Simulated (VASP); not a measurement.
ZnO (wurtzite): the lattice constant a from VASP (plane waves, PAW) at several levels of theory. Static lattice.  The measured value, taken at 4 K, holds zero-point effects that the static calculation lacks; thermal expansion is negligible there. The last digit of the calculated a can be off by one from rounding.

```json
[
 {"level": "LDA", "lattice constant a (Å)": "3.197", "error against measurement": "-1.6 %"},
 {"level": "PBE", "lattice constant a (Å)": "3.288", "error against measurement": "+1.2 %"},
 {"level": "PBEsol", "lattice constant a (Å)": "3.239", "error against measurement": "-0.3 %"},
 {"level": "RPBE", "lattice constant a (Å)": "3.328", "error against measurement": "+2.5 %"},
 {"level": "AM05", "lattice constant a (Å)": "3.244", "error against measurement": "-0.1 %"},
 {"level": "PBE-D3(BJ)", "lattice constant a (Å)": "3.263", "error against measurement": "+0.5 %"},
 {"level": "PBE-D4", "lattice constant a (Å)": "3.263", "error against measurement": "+0.5 %"},
 {"level": "optB88-vdW", "lattice constant a (Å)": "3.268", "error against measurement": "+0.6 %"},
 {"level": "rev-vdW-DF2", "lattice constant a (Å)": "3.263", "error against measurement": "+0.5 %"},
 {"level": "revTPSS", "lattice constant a (Å)": "3.267", "error against measurement": "+0.6 %"},
 {"level": "SCAN", "lattice constant a (Å)": "3.234", "error against measurement": "-0.4 %"},
 {"level": "r2SCAN", "lattice constant a (Å)": "3.244", "error against measurement": "-0.1 %"},
 {"level": "r2SCAN+rVV10", "lattice constant a (Å)": "3.235", "error against measurement": "-0.4 %"}
]
```

Measured: 3.248 Å at 4 K (as given by arXiv:1206.3780).

The cell of the LDA run:

```
ZnO
1.0
    1.59855    -2.76877     0.00000
    1.59855     2.76877     0.00000
    0.00000     0.00000     5.16684
Zn O
2 2
Cartesian
  1.59855  -0.92293   2.59255
  1.59855   0.92293   0.00913
  1.59855  -0.92293   4.54802
  1.59855   0.92293   1.96460
```

Only levels that ran to the end are used. Left out are those held back, those with too coarse a band path, GW runs whose mesh misses a band edge, hybrids' fits of cells that aren't cubic and levels without matching references; a question may draw on a part of the rest.

The compound is ZnO in the wurtzite structure.
